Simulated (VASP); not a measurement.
# MnSb with r2SCAN + rVV10: from relaxation to properties, part 2 of 13

Aim: relax MnSb, then compute properties on the relaxed cell. The start is a cell from a database of measured crystal structures.

VASP 6.6.1, plane waves and PAW; the level of theory is named at each step.

Still holding for the runs below: The k-mesh is coarse for a metal.

So far, moment of the cell, from the last line of the log (μB): step 2 (magnetic start: ferromagnetic) 7.32.

The database entry behind the starting cell differs from later determinations by our own check (a about 0.5 % long), so it need not match the best structure at ambient conditions.

## 3. Magnetic start: antiferromagnetic within the cell

This step: r2SCAN with rVV10, spin-polarised from an antiferromagnetic start; plane waves and PAW (Mn_pv, Sb) (VASP 6.6.1).

Next, a pattern with opposite moments.

INCAR

```
SYSTEM = MnSb
PREC = Accurate
ENCUT = 400
EDIFF = 1E-06
NELM = 100
ISMEAR = 0
SIGMA = 0.05
LREAL = .FALSE.
ALGO = Normal
METAGGA = R2SCAN
LUSE_VDW = .TRUE.
IVDW_NL = 2
BPARAM = 11.95
CPARAM = 0.0093
LASPH = .TRUE.
NBANDS = 26
ISPIN = 2
MAGMOM = 4 -4 0 0
LMAXMIX = 4
LORBIT = 11
LWAVE = .FALSE.
LCHARG = .FALSE.
KPAR = 8
ISIF = 2
```

POSCAR

```
MnSb
1.0
    4.1500000000      0.0000000000      0.0000000000
   -2.0750000000      3.5940054257      0.0000000000
    0.0000000000      0.0000000000      5.7800000000
Mn Sb
2 2
Direct
    0.0000000000      0.0000000000      0.0000000000
    0.0000000000      0.0000000000      0.5000000000
    0.3333333333      0.6666666667      0.2500000000
    0.6666666667      0.3333333333      0.7500000000
```

KPOINTS

```
Automatic mesh
0
Gamma
6 6 4
0 0 0
```

The projector-augmented-wave data sets are Mn_pv and Sb (PBE family, release 64).

Command:

```bash
$ mpirun -np 8 vasp_std
```

Output:

```text
[banner, memory and clock lines left out]
running    8 mpi-ranks, on    1 nodes
 distrk:  each k-point on    1 cores,    8 groups
 distr:  one band on    1 cores,    1 groups

 POSCAR found type information on POSCAR MnSb
 POSCAR found :  2 types and       4 ions
 [... a notice as in an earlier step ...]

 [... a notice as in an earlier step ...]

 [... a notice as in an earlier step ...]

 LDA part: xc-table for (None), standard interpolation
 POSCAR, INCAR and KPOINTS ok, starting setup
 FFT: planning ... GRIDC
 FFT: planning ... GRID_SOFT
 FFT: planning ... GRID
 WAVECAR not read
 entering main loop
       N       E                     dE             d eps       ncg     rms          rms(c)
Total rVV10 correction in eV:      1.0072104    45.3024011
Total rVV10 correction in eV:      1.0072104    45.3024011
Total rVV10 correction in eV:      1.0072104    45.3024011
Total rVV10 correction in eV:      1.0072104    45.3024011
Total rVV10 correction in eV:      1.0072104    45.3024011
Total rVV10 correction in eV:      1.0072104    45.3024011
Total rVV10 correction in eV:      1.0072104    45.3024011
Total rVV10 correction in eV:      1.0072104    45.3024011
DAV:   1     0.223499303243E+03    0.22350E+03   -0.17483E+04  2544   0.118E+03
DAV:   2    -0.714479139081E+02   -0.29495E+03   -0.28727E+03  2258   0.352E+02
DAV:   3    -0.875815299576E+02   -0.16134E+02   -0.15708E+02  2618   0.906E+01
DAV:   4    -0.879414633808E+02   -0.35993E+00   -0.35821E+00  2474   0.133E+01
DAV:   5    -0.879487205501E+02   -0.72572E-02   -0.72564E-02  2602   0.224E+00    0.150E+01
Total rVV10 correction in eV:      0.9679196    45.3024009
Total rVV10 correction in eV:      0.9679196    45.3024009
Total rVV10 correction in eV:      0.9679196    45.3024009
Total rVV10 correction in eV:      0.9679196    45.3024009
Total rVV10 correction in eV:      0.9679196    45.3024009
Total rVV10 correction in eV:      0.9679196    45.3024009
Total rVV10 correction in eV:      0.9679196    45.3024009
Total rVV10 correction in eV:      0.9679196    45.3024009
DAV:   6    -0.820954541029E+02    0.58533E+01   -0.33959E+01  2432   0.663E+01    0.194E+01
Total rVV10 correction in eV:      0.9820239    45.3024007
Total rVV10 correction in eV:      0.9820239    45.3024007
Total rVV10 correction in eV:      0.9820239    45.3024007
Total rVV10 correction in eV:      0.9820239    45.3024007
Total rVV10 correction in eV:      0.9820239    45.3024007
Total rVV10 correction in eV:      0.9820239    45.3024007
Total rVV10 correction in eV:      0.9820239    45.3024007
Total rVV10 correction in eV:      0.9820239    45.3024007
DAV:   7    -0.804302382471E+02    0.16652E+01   -0.11887E+01  2320   0.328E+01    0.605E+00
Total rVV10 correction in eV:      0.9805118    45.3024007
Total rVV10 correction in eV:      0.9805118    45.3024007
Total rVV10 correction in eV:      0.9805118    45.3024007
Total rVV10 correction in eV:      0.9805118    45.3024007
Total rVV10 correction in eV:      0.9805118    45.3024007
Total rVV10 correction in eV:      0.9805118    45.3024007
Total rVV10 correction in eV:      0.9805118    45.3024007
Total rVV10 correction in eV:      0.9805118    45.3024007
DAV:   8    -0.806678057662E+02   -0.23757E+00   -0.82137E-01  2494   0.515E+00    0.385E+00
Total rVV10 correction in eV:      0.9787270    45.3024007
Total rVV10 correction in eV:      0.9787270    45.3024007
Total rVV10 correction in eV:      0.9787270    45.3024007
Total rVV10 correction in eV:      0.9787270    45.3024007
Total rVV10 correction in eV:      0.9787270    45.3024007
Total rVV10 correction in eV:      0.9787270    45.3024007
Total rVV10 correction in eV:      0.9787270    45.3024007
Total rVV10 correction in eV:      0.9787270    45.3024007
DAV:   9    -0.806395797048E+02    0.28226E-01   -0.38035E-01  2578   0.524E+00    0.203E+00
Total rVV10 correction in eV:      0.9790838    45.3024007
Total rVV10 correction in eV:      0.9790838    45.3024007
Total rVV10 correction in eV:      0.9790838    45.3024007
Total rVV10 correction in eV:      0.9790838    45.3024007
Total rVV10 correction in eV:      0.9790838    45.3024007
Total rVV10 correction in eV:      0.9790838    45.3024007
Total rVV10 correction in eV:      0.9790838    45.3024007
Total rVV10 correction in eV:      0.9790838    45.3024007
DAV:  10    -0.806873854311E+02   -0.47806E-01   -0.65922E-02  2326   0.214E+00    0.104E+00
Total rVV10 correction in eV:      0.9791728    45.3024007
Total rVV10 correction in eV:      0.9791728    45.3024007
Total rVV10 correction in eV:      0.9791728    45.3024007
Total rVV10 correction in eV:      0.9791728    45.3024007
Total rVV10 correction in eV:      0.9791728    45.3024007
Total rVV10 correction in eV:      0.9791728    45.3024007
Total rVV10 correction in eV:      0.9791728    45.3024007
Total rVV10 correction in eV:      0.9791728    45.3024007
DAV:  11    -0.807009792862E+02   -0.13594E-01   -0.42568E-02  2548   0.131E+00    0.218E-01
Total rVV10 correction in eV:      0.9793001    45.3024007
Total rVV10 correction in eV:      0.9793001    45.3024007
Total rVV10 correction in eV:      0.9793001    45.3024007
Total rVV10 correction in eV:      0.9793001    45.3024007
Total rVV10 correction in eV:      0.9793001    45.3024007
Total rVV10 correction in eV:      0.9793001    45.3024007
Total rVV10 correction in eV:      0.9793001    45.3024007
Total rVV10 correction in eV:      0.9793001    45.3024007
DAV:  12    -0.807015819905E+02   -0.60270E-03   -0.25711E-03  2334   0.301E-01    0.131E-01
Total rVV10 correction in eV:      0.9794343    45.3024007
Total rVV10 correction in eV:      0.9794343    45.3024007
Total rVV10 correction in eV:      0.9794343    45.3024007
Total rVV10 correction in eV:      0.9794343    45.3024007
Total rVV10 correction in eV:      0.9794343    45.3024007
Total rVV10 correction in eV:      0.9794343    45.3024007
Total rVV10 correction in eV:      0.9794343    45.3024007
Total rVV10 correction in eV:      0.9794343    45.3024007
DAV:  13    -0.807015603178E+02    0.21673E-04   -0.25992E-04  2680   0.109E-01    0.668E-02
Total rVV10 correction in eV:      0.9796706    45.3024007
Total rVV10 correction in eV:      0.9796706    45.3024007
Total rVV10 correction in eV:      0.9796706    45.3024007
Total rVV10 correction in eV:      0.9796706    45.3024007
Total rVV10 correction in eV:      0.9796706    45.3024007
Total rVV10 correction in eV:      0.9796706    45.3024007
Total rVV10 correction in eV:      0.9796706    45.3024007
Total rVV10 correction in eV:      0.9796706    45.3024007
DAV:  14    -0.807015666374E+02   -0.63196E-05   -0.77800E-05  2242   0.730E-02    0.206E-02
Total rVV10 correction in eV:      0.9796957    45.3024007
Total rVV10 correction in eV:      0.9796957    45.3024007
Total rVV10 correction in eV:      0.9796957    45.3024007
Total rVV10 correction in eV:      0.9796957    45.3024007
Total rVV10 correction in eV:      0.9796957    45.3024007
Total rVV10 correction in eV:      0.9796957    45.3024007
Total rVV10 correction in eV:      0.9796957    45.3024007
Total rVV10 correction in eV:      0.9796957    45.3024007
DAV:  15    -0.807016024222E+02   -0.35785E-04   -0.15284E-05  2282   0.421E-02    0.922E-03
Total rVV10 correction in eV:      0.9797030    45.3024007
Total rVV10 correction in eV:      0.9797030    45.3024007
Total rVV10 correction in eV:      0.9797030    45.3024007
Total rVV10 correction in eV:      0.9797030    45.3024007
Total rVV10 correction in eV:      0.9797030    45.3024007
Total rVV10 correction in eV:      0.9797030    45.3024007
Total rVV10 correction in eV:      0.9797030    45.3024007
Total rVV10 correction in eV:      0.9797030    45.3024007
DAV:  16    -0.807016042563E+02   -0.18341E-05   -0.10396E-06  1290   0.765E-03    0.547E-03
Total rVV10 correction in eV:      0.9797128    45.3024007
Total rVV10 correction in eV:      0.9797128    45.3024007
Total rVV10 correction in eV:      0.9797128    45.3024007
Total rVV10 correction in eV:      0.9797128    45.3024007
Total rVV10 correction in eV:      0.9797128    45.3024007
Total rVV10 correction in eV:      0.9797128    45.3024007
Total rVV10 correction in eV:      0.9797128    45.3024007
Total rVV10 correction in eV:      0.9797128    45.3024007
DAV:  17    -0.807016023126E+02    0.19438E-05   -0.32628E-07  1150   0.411E-03    0.129E-03
Total rVV10 correction in eV:      0.9797148    45.3024007
Total rVV10 correction in eV:      0.9797148    45.3024007
Total rVV10 correction in eV:      0.9797148    45.3024007
Total rVV10 correction in eV:      0.9797148    45.3024007
Total rVV10 correction in eV:      0.9797148    45.3024007
Total rVV10 correction in eV:      0.9797148    45.3024007
Total rVV10 correction in eV:      0.9797148    45.3024007
Total rVV10 correction in eV:      0.9797148    45.3024007
DAV:  18    -0.807015995966E+02    0.27160E-05   -0.13434E-07  1138   0.242E-03    0.362E-04
Total rVV10 correction in eV:      0.9797150    45.3024007
Total rVV10 correction in eV:      0.9797150    45.3024007
Total rVV10 correction in eV:      0.9797150    45.3024007
Total rVV10 correction in eV:      0.9797150    45.3024007
Total rVV10 correction in eV:      0.9797150    45.3024007
Total rVV10 correction in eV:      0.9797150    45.3024007
Total rVV10 correction in eV:      0.9797150    45.3024007
Total rVV10 correction in eV:      0.9797150    45.3024007
DAV:  19    -0.807015996913E+02   -0.94708E-07   -0.19595E-08  1128   0.105E-03
Total rVV10 correction in eV:      0.9797149    45.3024007
Total rVV10 correction in eV:      0.9797149    45.3024007
Total rVV10 correction in eV:      0.9797149    45.3024007
Total rVV10 correction in eV:      0.9797149    45.3024007
Total rVV10 correction in eV:      0.9797149    45.3024007
Total rVV10 correction in eV:      0.9797149    45.3024007
Total rVV10 correction in eV:      0.9797149    45.3024007
Total rVV10 correction in eV:      0.9797149    45.3024007
Total rVV10 correction in eV:      0.9797151    45.3024007
Total rVV10 correction in eV:      0.9797151    45.3024007
Total rVV10 correction in eV:      0.9797151    45.3024007
Total rVV10 correction in eV:      0.9797151    45.3024007
Total rVV10 correction in eV:      0.9797151    45.3024007
Total rVV10 correction in eV:      0.9797151    45.3024007
Total rVV10 correction in eV:      0.9797151    45.3024007
Total rVV10 correction in eV:      0.9797151    45.3024007
   1 F= -.80701600E+02 E0= -.80699063E+02  d E =-.507290E-02  mag=     0.0000
```

Run time: 3 min. Hardware: 8 MPI ranks of Intel Xeon Platinum 8175M at 2.50GHz (Skylake/Cascade Lake), shared host; peak memory 3 GiB; 22 min of CPU time.

From OUTCAR (step 3):

```text
 Found     21 irreducible k-points:

   k-points           NKPTS =     21   k-points in BZ     NKDIM =     21   number of bands    NBANDS=     26

   NELECT =      36.0000    total number of electrons

 E-fermi :   7.5968

 spin component 1
 k-point     1 :       0.0000    0.0000    0.0000
  band No.  band energies     occupation
    ...
     12       4.2281      1.00000
     13       4.2282      1.00000
     14       4.3554      1.00000
     15       6.7767      1.00000
     16       6.7767      1.00000
     17       8.0794      0.00000
     18       8.0794      0.00000
     19       9.0677      0.00000
     20       9.0678      0.00000
     21       9.5501      0.00000
    ...

 k-point     2 :       0.1667    0.0000    0.0000
  band No.  band energies     occupation
    ...
     13       4.1841      1.00000
     14       4.2955      1.00000
     15       5.7213      1.00000
     16       6.4771      1.00000
     17       6.8206      1.00000
     18       7.7061      0.00099
     19       8.9565      0.00000
     20       9.3463      0.00000
     21       9.5417      0.00000
     22       9.7594      0.00000
    ...

 k-point     3 :       0.3333    0.0000    0.0000
  band No.  band energies     occupation
    ...
     14       4.2786      1.00000
     15       4.7442      1.00000
     16       5.6572      1.00000
     17       5.7304      1.00000
     18       7.5030      0.99600
     19       7.6697      0.01957
     20       9.0435      0.00000
     21       9.4182      0.00000
     22       9.5658      0.00000
     23      10.5182      0.00000
    ...

 k-point     4 :       0.5000    0.0000    0.0000
  band No.  band energies     occupation
    ...
     15       4.6290      1.00000
     16       4.8442      1.00000
     17       5.2442      1.00000
     18       6.6301      1.00000
     19       7.4595      0.99995
     20       8.9679      0.00000
     21       9.2063      0.00000
     22       9.4490      0.00000
     23      10.3593      0.00000
     24      11.8300      0.00000
    ...

  Total       -0.8694739     -0.8694739     -0.7556195      0.0000000      0.0000000      0.0000000
  in kB      -16.1589252    -16.1589252    -14.0429730      0.0000000      0.0000000      0.0000000
  external PRESSURE =     -15.4536078 kB  Pullay stress =       0.0000000 kB

 POSITION                                       TOTAL-FORCE (eV/Angst)
 -----------------------------------------------------------------------------------
      0.00000      0.00000      0.00000        -0.000000      0.000000      0.000000
      0.00000      0.00000      2.89000        -0.000000      0.000000      0.000000
     -0.00000      2.39600      1.44500         0.000000      0.000000      0.000000
      2.07500      1.19800      4.33500        -0.000000     -0.000000     -0.000000
 -----------------------------------------------------------------------------------
    total drift:                               -0.000000      0.000000     -0.000000

  FREE ENERGIE OF THE ION-ELECTRON SYSTEM (eV)
  ---------------------------------------------------
  free  energy   TOTEN  =       -80.7015996913 eV

  energy  without entropy=      -80.6965267949  energy(sigma->0) =      -80.69906324

 total charge
# of ion       s       p       d       tot
------------------------------------------
    1        0.292   6.223   4.975  11.489
    2        0.292   6.223   4.975  11.489
    3        1.119   1.307   0.042   2.467
    4        1.119   1.307   0.042   2.467
--------------------------------------------------
tot          2.821  15.060  10.033  27.914

 magnetization (x)
# of ion       s       p       d       tot
------------------------------------------
    1        0.046   0.047   3.711   3.803
    2       -0.046  -0.047  -3.711  -3.803
    3        0.000   0.000   0.000   0.000
    4        0.000   0.000   0.000   0.000
--------------------------------------------------
tot          0.000   0.000   0.000   0.000

[... 8 parts as in an earlier step ...]

[... 4 further parts left out ...]
```

Numbers from this step:

* SCF cycles: 19
* bands: 26
* free energy (TOTEN): -80.7016 eV
* energy at zero smearing: -80.6991 eV
* Fermi energy: 7.597 eV
* pressure: -1.545 GPa

Spin moment in the PAW sphere by atom:

```
atom  spin moment in the PAW sphere (μB)
 Mn1                                3.80
 Mn2                               -3.80
 Sb3                                0.00
 Sb4                                0.00
```

The energy lies +76.5 meV an atom from the first pattern. The run ends antiferromagnetic with a largest moment of 3.80 μB, and the mesh shows no gap.

(Part 2 of 13 ends here.)

[Lines on the potential files, build, host, timing and source positions are cut from VASP's logs without a mark.]

[Logs are printed without paths, hosts, clocks, repeated set-up lines and the standing remarks that a program may print on its own settings, such as how far it seeks lower states.]

[Hosts, paths, dates, database ids (printed as entryN), source tags and the programs' standing remarks are cut or masked in the printed files.]

[A measured line is paired with the nearest computed mode of its activity, which favours agreement.]

[In band tables of VASP the shares of atoms and orbitals are scaled to a sum of 1 inside the atoms' spheres.]
